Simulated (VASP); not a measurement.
# YSi2Ni2: cell size and functional, part 2 of 2

Aim: relax YSi2Ni2 at several levels of theory and compare the cells. The starting structure is a measured crystal structure from the Crystallography Open Database. The first relaxation on each setting starts from this cell expanded by 3 % in volume.

VASP 6.6.1.

Results so far: PBEsol 14.56 Å³ an atom; LDA 14.20 Å³ an atom.

## (4) Relaxation with PBE

Level of this step: PBE, spin-polarised from a ferromagnetic start; plane waves and PAW (Y_sv, Ni, Si) (VASP).

PBE, the usual starting point, adds the gradient of the density. This run starts from the cell of an earlier relaxation, which isn't shown; the restart sets up the plane waves anew.

The input, INCAR:

```
SYSTEM = YSi2Ni2
PREC = Accurate
ENCUT = 450
EDIFF = 1E-06
NELM = 100
ISMEAR = 1
SIGMA = 0.15
LREAL = .FALSE.
ALGO = Normal
GGA = PE
NBANDS = 30
ISPIN = 2
MAGMOM = 0 1 1 0 0
LASPH = .TRUE.
LMAXMIX = 4
LORBIT = 11
LWAVE = .FALSE.
LCHARG = .FALSE.
KPAR = 8
IBRION = 2
NSW = 50
ISIF = 3
EDIFFG = -0.006
```

The input, POSCAR:

```
YSi2Ni2
1.0
    0.0000000000     -3.9667540977      0.0000000000
   -3.9667540977      0.0000000000      0.0000000000
    1.9833770488     -1.9833770488     -4.7740398461
Y Ni Si
1 2 2
Direct
    0.0000000000      0.0000000000      0.0000000000
    0.2500000000      0.2500000000      0.5000000000
    0.7500000000      0.7500000000      0.5000000000
    0.6267385158      0.3732614842      0.7465229685
    0.3732614842      0.6267385158      0.2534770315
```

The input, KPOINTS:

```
Automatic mesh
0
Gamma
8 8 8
0 0 0
```

PAW data sets: Y_sv, Ni and Si (PBE family, release 64).

Launch:

```
mpirun -np 8 vasp_std
```

Log:

```text
[banner, memory and clock lines left out]
running    8 mpi-ranks, on    1 nodes
[...]
[... a notice as in an earlier step ...]

 LDA part: xc-table for (Slater+PW92), standard interpolation
 POSCAR, INCAR and KPOINTS ok, starting setup
[...]
entering main loop
       N       E                     dE             d eps       ncg     rms          rms(c)
DAV:   1     0.225327339553E+03    0.22533E+03   -0.15748E+04  7080   0.127E+03
DAV:   2    -0.204421024035E+02   -0.24577E+03   -0.23449E+03  7308   0.309E+02
DAV:   3    -0.360546370816E+02   -0.15613E+02   -0.15141E+02  8520   0.830E+01
DAV:   4    -0.367333516062E+02   -0.67871E+00   -0.67367E+00 10624   0.147E+01
[...]
DAV:  16    -0.325386720553E+02   -0.42693E-06   -0.16548E-05  9666   0.270E-02    0.198E-02
DAV:  17    -0.325386708156E+02    0.12396E-05   -0.18065E-06  4952   0.186E-02    0.540E-03
DAV:  18    -0.325386709209E+02   -0.10532E-06   -0.72523E-07  5000   0.641E-03
   1 F= -.32538671E+02 E0= -.32538446E+02  d E =-.325387E+02  mag=    -0.0001
[... from here on, the cycles between the ionic steps are left out ...]
   2 F= -.32538681E+02 E0= -.32538449E+02  d E =-.102306E-04  mag=     0.0000
   3 F= -.32538290E+02 E0= -.32538054E+02  d E =0.381218E-03  mag=    -0.0000
   4 F= -.32538645E+02 E0= -.32538415E+02  d E =0.260521E-04  mag=     0.0000
   5 F= -.32538664E+02 E0= -.32538437E+02  d E =0.681003E-05  mag=     0.0000
   6 F= -.32538674E+02 E0= -.32538447E+02  d E =-.309882E-05  mag=     0.0000
   7 F= -.32538677E+02 E0= -.32538450E+02  d E =-.619597E-05  mag=    -0.0000
   8 F= -.32538679E+02 E0= -.32538451E+02  d E =-.783662E-05  mag=    -0.0000
   9 F= -.32538680E+02 E0= -.32538452E+02  d E =-.862154E-05  mag=     0.0000
  10 F= -.32538679E+02 E0= -.32538458E+02  d E =0.676392E-06  mag=    -0.0000
 trial-energy change:    0.000001  1 .order   -0.000002   -0.000025    0.000021
 step:   0.5452(harm=  0.5452)  dis= 0.00007  next Energy=   -32.538686 (dE=-0.691E-05)
 reached required accuracy - stopping structural energy minimisation
```

Wall time 3.5 min (8 MPI ranks of AMD EPYC 7R43, shared host); peak memory 2.7 GiB; 28 min of CPU time.

From OUTCAR (step 4):

```text
  Total        0.0247164      0.0247164      0.0243755      0.0000000     -0.0000000      0.0000000
  in kB        0.5270484      0.5270484      0.5197774      0.0000000     -0.0000000      0.0000000
  external PRESSURE =       0.5246247 kB  Pullay stress =       0.0000000 kB

 POSITION                                       TOTAL-FORCE (eV/Angst)
 -----------------------------------------------------------------------------------
      1.98339     -5.95016     -4.77498        -0.000000      0.000000      0.000000
     -0.00000     -1.98339     -2.38749         0.000000     -0.000000      0.000000
     -1.98339     -3.96677     -2.38749        -0.000000      0.000000     -0.000000
      0.00000     -3.96677     -3.56451        -0.000000      0.000000     -0.002544
     -1.98339     -1.98339     -1.21047         0.000000     -0.000000      0.002544
 -----------------------------------------------------------------------------------
    total drift:                                0.000000     -0.000000     -0.000000

  FREE ENERGIE OF THE ION-ELECTRON SYSTEM (eV)
  ---------------------------------------------------
  free  energy   TOTEN  =       -32.5386788661 eV

  energy  without entropy=      -32.5380164649  energy(sigma->0) =      -32.53845807

 magnetization (x)
# of ion       s       p       d       f       tot
--------------------------------------------------
    1        0.000  -0.000   0.000  -0.000   0.000
    2       -0.000  -0.000   0.000   0.000   0.000
    3       -0.000  -0.000   0.000   0.000   0.000
    4        0.000   0.000   0.000   0.000   0.000
    5        0.000   0.000   0.000   0.000   0.000
--------------------------------------------------
tot          0.000   0.000   0.000  -0.000   0.000

[... 2 parts as in an earlier step ...]

[... 2 further parts left out ...]
[key lines of the parts left out:]
E-fermi :   7.7427
```

Logs of long relaxations may skip ionic steps without a mark.

With PBE the relaxed cell holds 15.027 Å³ an atom, +0.39 % against the measured cell, with a = 3.967 Å and c = 9.550 Å. That is +3.23 % from PBEsol.

## (5) Relaxation with PBEsol + D3(BJ)

D3 with Becke-Johnson damping keeps a finite attraction at short range. This run starts from the cell of an earlier relaxation, which isn't shown; the restart sets up the plane waves anew.

Changes to INCAR since step 4:

```diff
@@ -9,3 +9,4 @@
 ALGO = Normal
-GGA = PE
+GGA = PS
+IVDW = 12
 NBANDS = 30
```

The input, POSCAR:

```
YSi2Ni2
1.0
    0.0000000000     -3.8783914533      0.0000000000
   -3.8783914533      0.0000000000      0.0000000000
    1.9391957267     -1.9391957267     -4.6864956887
Y Ni Si
1 2 2
Direct
    0.0000000000      0.0000000000      0.0000000000
    0.2500000000      0.2500000000      0.5000000000
    0.7500000000      0.7500000000      0.5000000000
    0.6263496455      0.3736503545      0.7473007090
    0.3736503545      0.6263496455      0.2526992910
```

KPOINTS is that of step 4.

Launch:

```
mpirun -np 8 vasp_std
```

Log:

```text
[banner, memory and clock lines left out]
running    8 mpi-ranks, on    1 nodes
[...]
[... a notice as in an earlier step ...]

 [... a notice as in an earlier step ...]

 LDA part: xc-table for (Slater+PW92), standard interpolation
 POSCAR, INCAR and KPOINTS ok, starting setup
[...]
entering main loop
       N       E                     dE             d eps       ncg     rms          rms(c)
DAV:   1     0.226020882964E+03    0.22602E+03   -0.15913E+04  7080   0.129E+03
DAV:   2    -0.233762487942E+02   -0.24940E+03   -0.23790E+03  7290   0.312E+02
DAV:   3    -0.393298496054E+02   -0.15954E+02   -0.15446E+02  8546   0.844E+01
DAV:   4    -0.399890528016E+02   -0.65920E+00   -0.65473E+00 10350   0.148E+01
[...]
DAV:  16    -0.351897106556E+02    0.43770E-06   -0.17155E-05  9570   0.245E-02    0.251E-02
DAV:  17    -0.351897086402E+02    0.20154E-05   -0.47191E-06  7360   0.313E-02    0.587E-03
DAV:  18    -0.351897087884E+02   -0.14821E-06   -0.72008E-07  4702   0.595E-03
   1 F= -.37401370E+02 E0= -.37401686E+02  d E =-.374014E+02  mag=     0.0002
[... from here on, the cycles between the ionic steps are left out ...]
   2 F= -.37401287E+02 E0= -.37401613E+02  d E =0.826987E-04  mag=     0.0000
   3 F= -.37401393E+02 E0= -.37401708E+02  d E =-.233753E-04  mag=    -0.0000
   4 F= -.37401384E+02 E0= -.37401698E+02  d E =-.142522E-04  mag=    -0.0000
   5 F= -.37401381E+02 E0= -.37401697E+02  d E =-.113505E-04  mag=     0.0000
[...]
reached required accuracy - stopping structural energy minimisation
```

Elapsed: 2.1 min, on 8 MPI ranks; peak memory 2.7 GiB.

OUTCAR, selected parts (step 5):

```text
 Edisp (eV)   -2.21236

 Edisp (eV)   -2.21220

  Total      -0.02570    -0.02570    -0.00887     0.00000    -0.00000     0.00000
  in kB      -0.58427    -0.58427    -0.20169     0.00000    -0.00000     0.00000
  external pressure =       -0.46 kB  Pullay stress =        0.00 kB

 POSITION                                       TOTAL-FORCE (eV/Angst)
 -----------------------------------------------------------------------------------
     -0.00000     -0.00000     -0.00000        -0.000000      0.000000      0.000000
      0.00000     -1.93903     -2.34308         0.000000     -0.000000     -0.000000
     -1.93903     -3.87806     -2.34308         0.000000      0.000000      0.000000
      0.00000     -3.87806     -3.50199         0.000000     -0.000000     -0.004079
     -1.93903     -1.93903     -1.18417        -0.000000      0.000000      0.004079
 -----------------------------------------------------------------------------------
    total drift:                               -0.000000     -0.000000      0.000000

  FREE ENERGIE OF THE ION-ELECTRON SYSTEM (eV)
  ---------------------------------------------------
  free  energy   TOTEN  =       -37.4013810365 eV

  energy  without entropy=      -37.4023279397  energy(sigma->0) =      -37.40169667

 magnetization (x)
# of ion       s       p       d       f       tot
--------------------------------------------------
    1        0.000   0.000  -0.000  -0.000   0.000
    2        0.000   0.000   0.000   0.000   0.000
    3        0.000   0.000   0.000   0.000   0.000
    4       -0.000  -0.000   0.000   0.000  -0.000
    5       -0.000  -0.000   0.000   0.000  -0.000
--------------------------------------------------
tot          0.000   0.000   0.000  -0.000   0.000

[... 2 parts as in an earlier step ...]

[... 2 further parts left out ...]
[key lines of the parts left out:]
E-fermi :   8.2855
```

With PBEsol + D3(BJ) the relaxed cell holds 14.095 Å³ an atom, -5.83 % against the measured cell, with a = 3.878 Å and c = 9.372 Å. That is -3.17 % from PBEsol.

## (6) Relaxation with r2SCAN

r2SCAN adds the kinetic-energy density, costs more than a GGA and is run with LASPH. This run starts from the cell of an earlier relaxation, which isn't shown; the restart sets up the plane waves anew.

Changes to INCAR since step 5:

```diff
@@ -9,4 +9,4 @@
 ALGO = Normal
-GGA = PS
-IVDW = 12
+METAGGA = R2SCAN
+LASPH = .TRUE.
 NBANDS = 30
@@ -14,3 +14,2 @@
 MAGMOM = 0 1 1 0 0
-LASPH = .TRUE.
 LMAXMIX = 4
```

The input, POSCAR:

```
YSi2Ni2
1.0
    0.0000000000     -3.9465260393      0.0000000000
   -3.9465260393      0.0000000000      0.0000000000
    1.9732630197     -1.9732630197     -4.7439752289
Y Ni Si
1 2 2
Direct
    0.0000000000      0.0000000000      0.0000000000
    0.2500000000      0.2500000000      0.5000000000
    0.7500000000      0.7500000000      0.5000000000
    0.6279444495      0.3720555505      0.7441111010
    0.3720555505      0.6279444495      0.2558888990
```

KPOINTS is that of step 5.

Launch:

```
mpirun -np 8 vasp_std
```

Log:

```text
[banner, memory and clock lines left out]
running    8 mpi-ranks, on    1 nodes
[...]
[... a notice as in an earlier step ...]

 [... a notice as in an earlier step ...]

 LDA part: xc-table for (None), standard interpolation
 POSCAR, INCAR and KPOINTS ok, starting setup
[...]
entering main loop
       N       E                     dE             d eps       ncg     rms          rms(c)
DAV:   1     0.192417398486E+03    0.19242E+03   -0.16283E+04  7080   0.132E+03
DAV:   2    -0.597186113042E+02   -0.25214E+03   -0.24058E+03  7278   0.318E+02
DAV:   3    -0.760389629398E+02   -0.16320E+02   -0.15786E+02  8484   0.870E+01
DAV:   4    -0.767768403229E+02   -0.73788E+00   -0.72966E+00 10948   0.154E+01
[...]
DAV:  17    -0.661369295441E+02   -0.89387E-05   -0.15521E-05 10334   0.468E-02    0.211E-02
DAV:  18    -0.661369340857E+02   -0.45415E-05   -0.13290E-05  9764   0.422E-02    0.748E-03
DAV:  19    -0.661369349269E+02   -0.84128E-06   -0.22088E-06  6224   0.130E-02
   1 F= -.66136935E+02 E0= -.66136719E+02  d E =-.661369E+02  mag=     0.0003
[...]
reached required accuracy - stopping structural energy minimisation
```

It took 3.3 min on 8 MPI ranks; peak memory 2.6 GiB; 25 min of CPU time.

Parts of OUTCAR (step 6):

```text
  Total       -0.0105681     -0.0105681     -0.0127922      0.0000000     -0.0000000      0.0000000
  in kB       -0.2291573     -0.2291573     -0.2773856      0.0000000     -0.0000000      0.0000000
  external PRESSURE =      -0.2452334 kB  Pullay stress =       0.0000000 kB

 POSITION                                       TOTAL-FORCE (eV/Angst)
 -----------------------------------------------------------------------------------
      0.00000      0.00000      0.00000        -0.000000     -0.000000      0.000000
      0.00000     -1.97326     -2.37199         0.000000     -0.000000      0.000000
     -1.97326     -3.94653     -2.37199        -0.000000     -0.000000      0.000000
      0.00000     -3.94653     -3.53004         0.000000     -0.000000     -0.000865
     -1.97326     -1.97326     -1.21393        -0.000000      0.000000      0.000865
 -----------------------------------------------------------------------------------
    total drift:                               -0.000000     -0.000000      0.000000

  FREE ENERGIE OF THE ION-ELECTRON SYSTEM (eV)
  ---------------------------------------------------
  free  energy   TOTEN  =       -66.1369349269 eV

  energy  without entropy=      -66.1362863258  energy(sigma->0) =      -66.13671873

 magnetization (x)
# of ion       s       p       d       f       tot
--------------------------------------------------
    1       -0.000  -0.000   0.000  -0.000   0.000
    2       -0.000  -0.000   0.000   0.000   0.000
    3       -0.000  -0.000   0.000   0.000   0.000
    4       -0.000   0.000   0.000   0.000   0.000
    5       -0.000   0.000   0.000   0.000   0.000
--------------------------------------------------
tot         -0.000  -0.000   0.000  -0.000   0.000

[... 2 parts as in an earlier step ...]

[... 2 further parts left out ...]
[key lines of the parts left out:]
E-fermi :   7.9056
```

With r2SCAN the relaxed cell holds 14.778 Å³ an atom, -1.27 % against the measured cell, with a = 3.947 Å and c = 9.488 Å. That is +1.52 % from PBEsol.

## (7) Comparison

```csv
level,volume (Å³/atom),against the measured cell (%),a (Å),c (Å),pressure left (GPa),core minutes
PBEsol,14.556,-2.75,3.9225,9.4608,-0.04,69.3
LDA,14.196,-5.16,3.89,9.3813,0.0,75.5
PBE,15.027,0.39,3.9668,9.55,0.05,109.0
PBEsol + D3(BJ),14.095,-5.83,3.8781,9.3723,-0.05,124.0
r2SCAN,14.778,-1.27,3.9465,9.488,-0.02,143.0
```

Core minutes are wall time times ranks, summed over the relaxations behind a row (those for a bulk modulus apart), on shared hosts.

## (8) Outcome

```
volume, PBEsol          : 14.56 Å³/atom
volume, LDA             : 14.20 Å³/atom
volume, PBE             : 15.03 Å³/atom
volume, PBEsol + D3(BJ) : 14.10 Å³/atom
volume, r2SCAN          : 14.78 Å³/atom
```

**Reading.** Across 5 levels the volume of YSi2Ni2 spans 6.6 %, from 14.10 Å³ an atom (PBEsol + D3(BJ)) to 15.03 Å³ (PBE). Against the measured volume of the starting structure, PBE comes nearest (+0.4 %) and PBEsol + D3(BJ) lies farthest (-5.8 %). The measured cell holds zero-point expansion and, unless it was taken cold, thermal expansion, which the runs lack, so small differences decide nothing. Adding D3(BJ) to PBEsol changes the volume by -3.2 %. All runs keep the symmetry of the start, so they can't find a distortion of lower symmetry. Further runs on this material are not shown.

[Lines on the potential files, build, host, timing and source positions are cut from VASP's logs without a mark.]

[Logs are printed without paths, hosts, clocks, repeated set-up lines and the standing remarks that a program may print on its own settings, such as how far it seeks lower states.]

[Hosts, paths, dates, database ids (printed as entryN), source tags and the programs' standing remarks are cut or masked in the printed files.]
